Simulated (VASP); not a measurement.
# K3Li (Fm-3m) in VASP: single point with r2SCAN

Aim: the single point of K3Li with r2SCAN.

Program: VASP 6.6.1. These are calculated values, not measurements. Logs are shortened: lines on timing, memory, paths and dates and some standing lists are left out, and cuts for length are marked.

### Step 1. The cell of the first run

Symmetry: Fm-3m, No. 225, cubic system. Conventional cell: a = 10.017 Å, b = 10.017 Å, c = 10.017 Å, α = 90.00°, β = 90.00°, γ = 90.00°. Within 5.7 Å of K (site symmetry -43m) lie 10 K at 4.34 to 5.01 Å and 4 Li at 4.34 Å. K (site symmetry m-3m) has 8 K at 4.34 Å and 6 Li at 5.01 Å within 5.7 Å. Li (site symmetry m-3m) has 14 K at 4.34 to 5.01 Å within 5.7 Å.

### Step 2. Single point, r2SCAN (62.83 Å³/atom)

POSCAR reads:

```
K3Li
1.0
    0.0000000000      5.0087339544      5.0087339544
    5.0087339544      0.0000000000      5.0087339544
    5.0087339544      5.0087339544      0.0000000000
K Li
3 1
Direct
    0.2500000000      0.2500000000      0.2500000000
    0.7500000000      0.7500000000      0.7500000000
    0.5000000000      0.5000000000      0.5000000000
    0.0000000000      0.0000000000      0.0000000000
```

INCAR.step1 reads:

```
SYSTEM = K3Li
PREC = Accurate
ENCUT = 520
ISMEAR = 0
SIGMA = 0.1
LREAL = .FALSE.
LASPH = .TRUE.
NELM = 100
NBANDS = 23
GGA = PE
ALGO = Normal
EDIFF = 1E-4
LWAVE = .TRUE.
LCHARG = .FALSE.
```

INCAR.step2 reads:

```
SYSTEM = K3Li
PREC = Accurate
ENCUT = 520
EDIFF = 1E-6
ISMEAR = 0
SIGMA = 0.1
LREAL = .FALSE.
LASPH = .TRUE.
NELM = 100
ALGO = Normal
ISIF = 2
LWAVE = .FALSE.
LCHARG = .FALSE.
METAGGA = R2SCAN
LMIXTAU = .TRUE.
NBANDS = 23
ISTART = 1
```

KPOINTS reads:

```
regular mesh
0
G
  8 8 8
  0 0 0
```

Potentials or basis: VASP PAW PBE potentials, release 64 (K_sv, Li_sv).

Launch:

```sh
cat potpaw_PBE.64/K_sv/POTCAR potpaw_PBE.64/Li_sv/POTCAR > POTCAR
cp INCAR.step1 INCAR
mpirun -np 1 vasp_std > vasp.out
cp INCAR.step2 INCAR
mpirun -np 1 vasp_std > vasp.out
```

OUTCAR:

```text
SYSTEM = K3Li
   PREC = Accurate
   ENCUT = 520
   EDIFF = 1E-6
   ISMEAR = 0
   LREAL = .FALSE.
   LASPH = .TRUE.
   NELM = 100
   ISIF = 2
   METAGGA = R2SCAN
   ISTART = 1

 ion  position               nearest neighbor table
   1  0.250  0.250  0.250-
   2  0.750  0.750  0.750-
   3  0.500  0.500  0.500-
   4  0.000  0.000  0.000-

  LATTYP: Found a face centered cubic cell.
 ALAT       =    10.0174679088

  Lattice vectors:

 A1 = (   0.0000000000,   5.0087339544,   5.0087339544)
 A2 = (   5.0087339544,   0.0000000000,   5.0087339544)
 A3 = (   5.0087339544,   5.0087339544,   0.0000000000)

Analysis of symmetry for initial positions (statically):
=====================================================================
 Subroutine PRICEL returns:
 Original cell was already a primitive cell.

 Routine SETGRP: Setting up the symmetry group for a
 face centered cubic supercell.

 Subroutine GETGRP returns: Found 48 space group operations
 (whereof 48 operations were pure point group operations)
 out of a pool of 48 trial point group operations.

The static configuration has the point symmetry O_h .

Analysis of symmetry for dynamics (positions and initial velocities):
=====================================================================
 Subroutine PRICEL returns:
 Original cell was already a primitive cell.

 Routine SETGRP: Setting up the symmetry group for a
 face centered cubic supercell.

 Subroutine GETGRP returns: Found 48 space group operations
 (whereof 48 operations were pure point group operations)
 out of a pool of 48 trial point group operations.

The dynamic configuration has the point symmetry O_h .

 Subroutine INISYM returns: Found 48 space group operations
 (whereof 48 operations are pure point group operations),
 and found     1 'primitive' translations

----------------------------------------------------------------------------------------

                                     Primitive cell

  volume of cell :     251.3124

  direct lattice vectors                    reciprocal lattice vectors
     0.000000000  5.008733954  5.008733954    -0.099825626  0.099825626  0.099825626
     5.008733954  0.000000000  5.008733954     0.099825626 -0.099825626  0.099825626
     5.008733954  5.008733954  0.000000000     0.099825626  0.099825626 -0.099825626

[... 79 lines left out ...]
   ISTART =      1    job   : 0-new  1-cont  2-samecut
   ICHARG =      0    charge: 1-file 2-atom 10-const
   ISPIN  =      1    spin polarized calculation?
   LNONCOLLINEAR =      F non collinear calculations
   LSORBIT =      F    spin-orbit coupling
   LASPH  =      T    aspherical Exc in radial PAW
   ENCUT  =  520.0 eV  38.22 Ry    6.18 a.u.  13.17 13.17 13.17*2*pi/ulx,y,z
   NELM   =    100;   NELMIN=  2; NELMDL=  0     # of ELM steps
   EDIFF  = 0.1E-05   stopping-criterion for ELM
   LREAL  =      F    real-space projection
   EDIFFG = 0.1E-04   stopping-criterion for IOM
   NSW    =      0    number of steps for IOM
   IBRION =     -1    ionic relax: 0-MD 1-quasi-New 2-CG
   NFREE  =      0    steps in history (QN), initial steepest desc. (CG)
   ISIF   =      2    stress and relaxation
   ISYM   =      2    0-nonsym 1-usesym 2-fastsym
   POTIM  = 0.5000    time-step for ionic-motion
   TEBEG  =    0.0;   TEEND  =   0.0 temperature during run
   PSTRESS=    0.0 pullay stress
   NELECT =      30.0000    total number of electrons
   NUPDOWN=      -1.0000    fix difference up-down
   EMIN   =  10.00;   EMAX   =-10.00  energy-range for DOS
   EFERMI =   0.00;   METHOD = LEGACY
   ISMEAR =     0;   SIGMA  =   0.10  broadening in eV -4-tet -1-fermi 0-gaus
   EFERMI_NEDOS =   21; number of points for ismear=-14 and -15
   IALGO  =     38    algorithm
   IMIX   =      4    mixing-type and parameters
     AMIX     =   0.40;   BMIX     =  1.00
     AMIX_MAG =   1.60;   BMIX_MAG =  1.00
  volume/ion in A,a.u.               =      62.83       423.98
  Fermi-wavevector in a.u.,A,eV,Ry     =   0.806078  1.523267  8.840554  0.649762
  Thomas-Fermi vector in A             =   1.914443
   LORBIT       =      0    0 simple, 1 ext, 2 COOP (PROOUT), +10 PAW based schemes
   METAGGA = R2SCAN    functional components
   LHFCALC =     F    Hartree Fock is set to
   AEXX    =    0.0000 exact exchange contribution
   IVDW    =     0    specifies the selected vdW correction
   LEPSILON=     F    determine dielectric tensor
   LRPA    =     F    only Hartree local field effects (RPA)
 non-spin polarized calculation
 Gauss-broadening in eV      SIGMA  =   0.10
  energy-cutoff  :      520.00
  volume of cell :      251.31
 maximum number of plane-waves:      6811
 NGX is ok and might be reduce to    54
   NGX = 27   NGY = 27   NGZ = 27

 number of electron      30.0000007 magnetization

 Free energy of the ion-electron system (eV)
  ---------------------------------------------------
  ext. energy  EPLUGINS =         0.00000000
  ---------------------------------------------------
  free energy    TOTEN  =       -20.02883697 eV

  energy without entropy =      -20.01655540  energy(sigma->0) =      -20.02269619

 E-fermi :  -0.1024     XC(G=0):  -5.9782

 val. band max:       -0.1052132144   @ k =  -0.3750   0.2500   0.0000
 cond. band min:      -0.0759567470   @ k =  -0.2500   0.2500   0.0000
 fundamental gap:      0.0292564674
 Fermi energy:        -0.1023603797

 k-point     1 :       0.0000    0.0000    0.0000
  band No.  band energies     occupation
      1     -49.7621      2.00000
      2     -33.9072      2.00000
      3     -33.6313      2.00000
      4     -33.6297      2.00000
      5     -16.6158      2.00000
      6     -16.6158      2.00000
[... 613 lines left out ...]
     22       3.0609      0.00000
     23       3.2136      0.00000

 [... further k-points ...]
[... 5 lines left out ...]
  --------------------------------------------------------------------------------------
  -------------------------------------------------------------------------------------
  Total       -0.4284734     -0.4284734     -0.4284734      0.0000000     -0.0000000     -0.0000000
  in kB       -2.7316218     -2.7316218     -2.7316218      0.0000000     -0.0000000     -0.0000000
  external PRESSURE =      -2.7316218 kB  Pullay stress =       0.0000000 kB

 VOLUME and BASIS-vectors are now :
 -----------------------------------------------------------------------------
  energy-cutoff  :      520.00
  volume of cell :      251.31
      direct lattice vectors                 reciprocal lattice vectors
     0.000000000  5.008733954  5.008733954    -0.099825626  0.099825626  0.099825626
     5.008733954  0.000000000  5.008733954     0.099825626 -0.099825626  0.099825626
     5.008733954  5.008733954  0.000000000     0.099825626  0.099825626 -0.099825626

 POSITION                                       TOTAL-FORCE (eV/Angst)
 -----------------------------------------------------------------------------------
      2.50437      2.50437      2.50437         0.000000      0.000000      0.000000
      7.51310      7.51310      7.51310        -0.000000     -0.000000      0.000000
      5.00873      5.00873      5.00873        -0.000000     -0.000000     -0.000000
      0.00000      0.00000      0.00000        -0.000000     -0.000000     -0.000000
 -----------------------------------------------------------------------------------
    total drift:                                0.000000      0.000000      0.000000

  FREE ENERGIE OF THE ION-ELECTRON SYSTEM (eV)
  ---------------------------------------------------
  free  energy   TOTEN  =       -20.0288369721 eV

  energy  without entropy=      -20.0165554028  energy(sigma->0) =      -20.02269619
```

OUTCAR.step1:

```text
SYSTEM = K3Li
   PREC = Accurate
   ENCUT = 520
   ISMEAR = 0
   LREAL = .FALSE.
   LASPH = .TRUE.
   NELM = 100
[... 852 lines left out ...]
      7.51310      7.51310      7.51310         0.000000     -0.000000      0.000000
      5.00873      5.00873      5.00873         0.000000      0.000000     -0.000000
      0.00000      0.00000      0.00000         0.000000      0.000000     -0.000000
 -----------------------------------------------------------------------------------
    total drift:                                0.000000      0.000000      0.000000

  FREE ENERGIE OF THE ION-ELECTRON SYSTEM (eV)
  ---------------------------------------------------
  free  energy   TOTEN  =        -4.6267776537 eV

  energy  without entropy=       -4.6133055266  energy(sigma->0) =       -4.62004159
```

It took 25 min on 1 thread of Intel Xeon Platinum 8259CL at 2.50GHz (Skylake/Cascade Lake), shared host; peak memory 0.5 GiB.

Results:

| Quantity | Value |
| --- | --- |
| Free energy | -20.0288 eV |
| Band gap on the k mesh | zero (bands 15 and 16 overlap by 1.76 eV) |

Caveat: the cutoff is under 1.25 times the usual one of these potentials, so pressure, stress and relaxed cells hold a basis-set (Pulay) error; the PAW data sets were made with another functional, which shifts forces and pressure a little.

The gap in the log of VASP goes by the Fermi energy; the results here count the filled bands.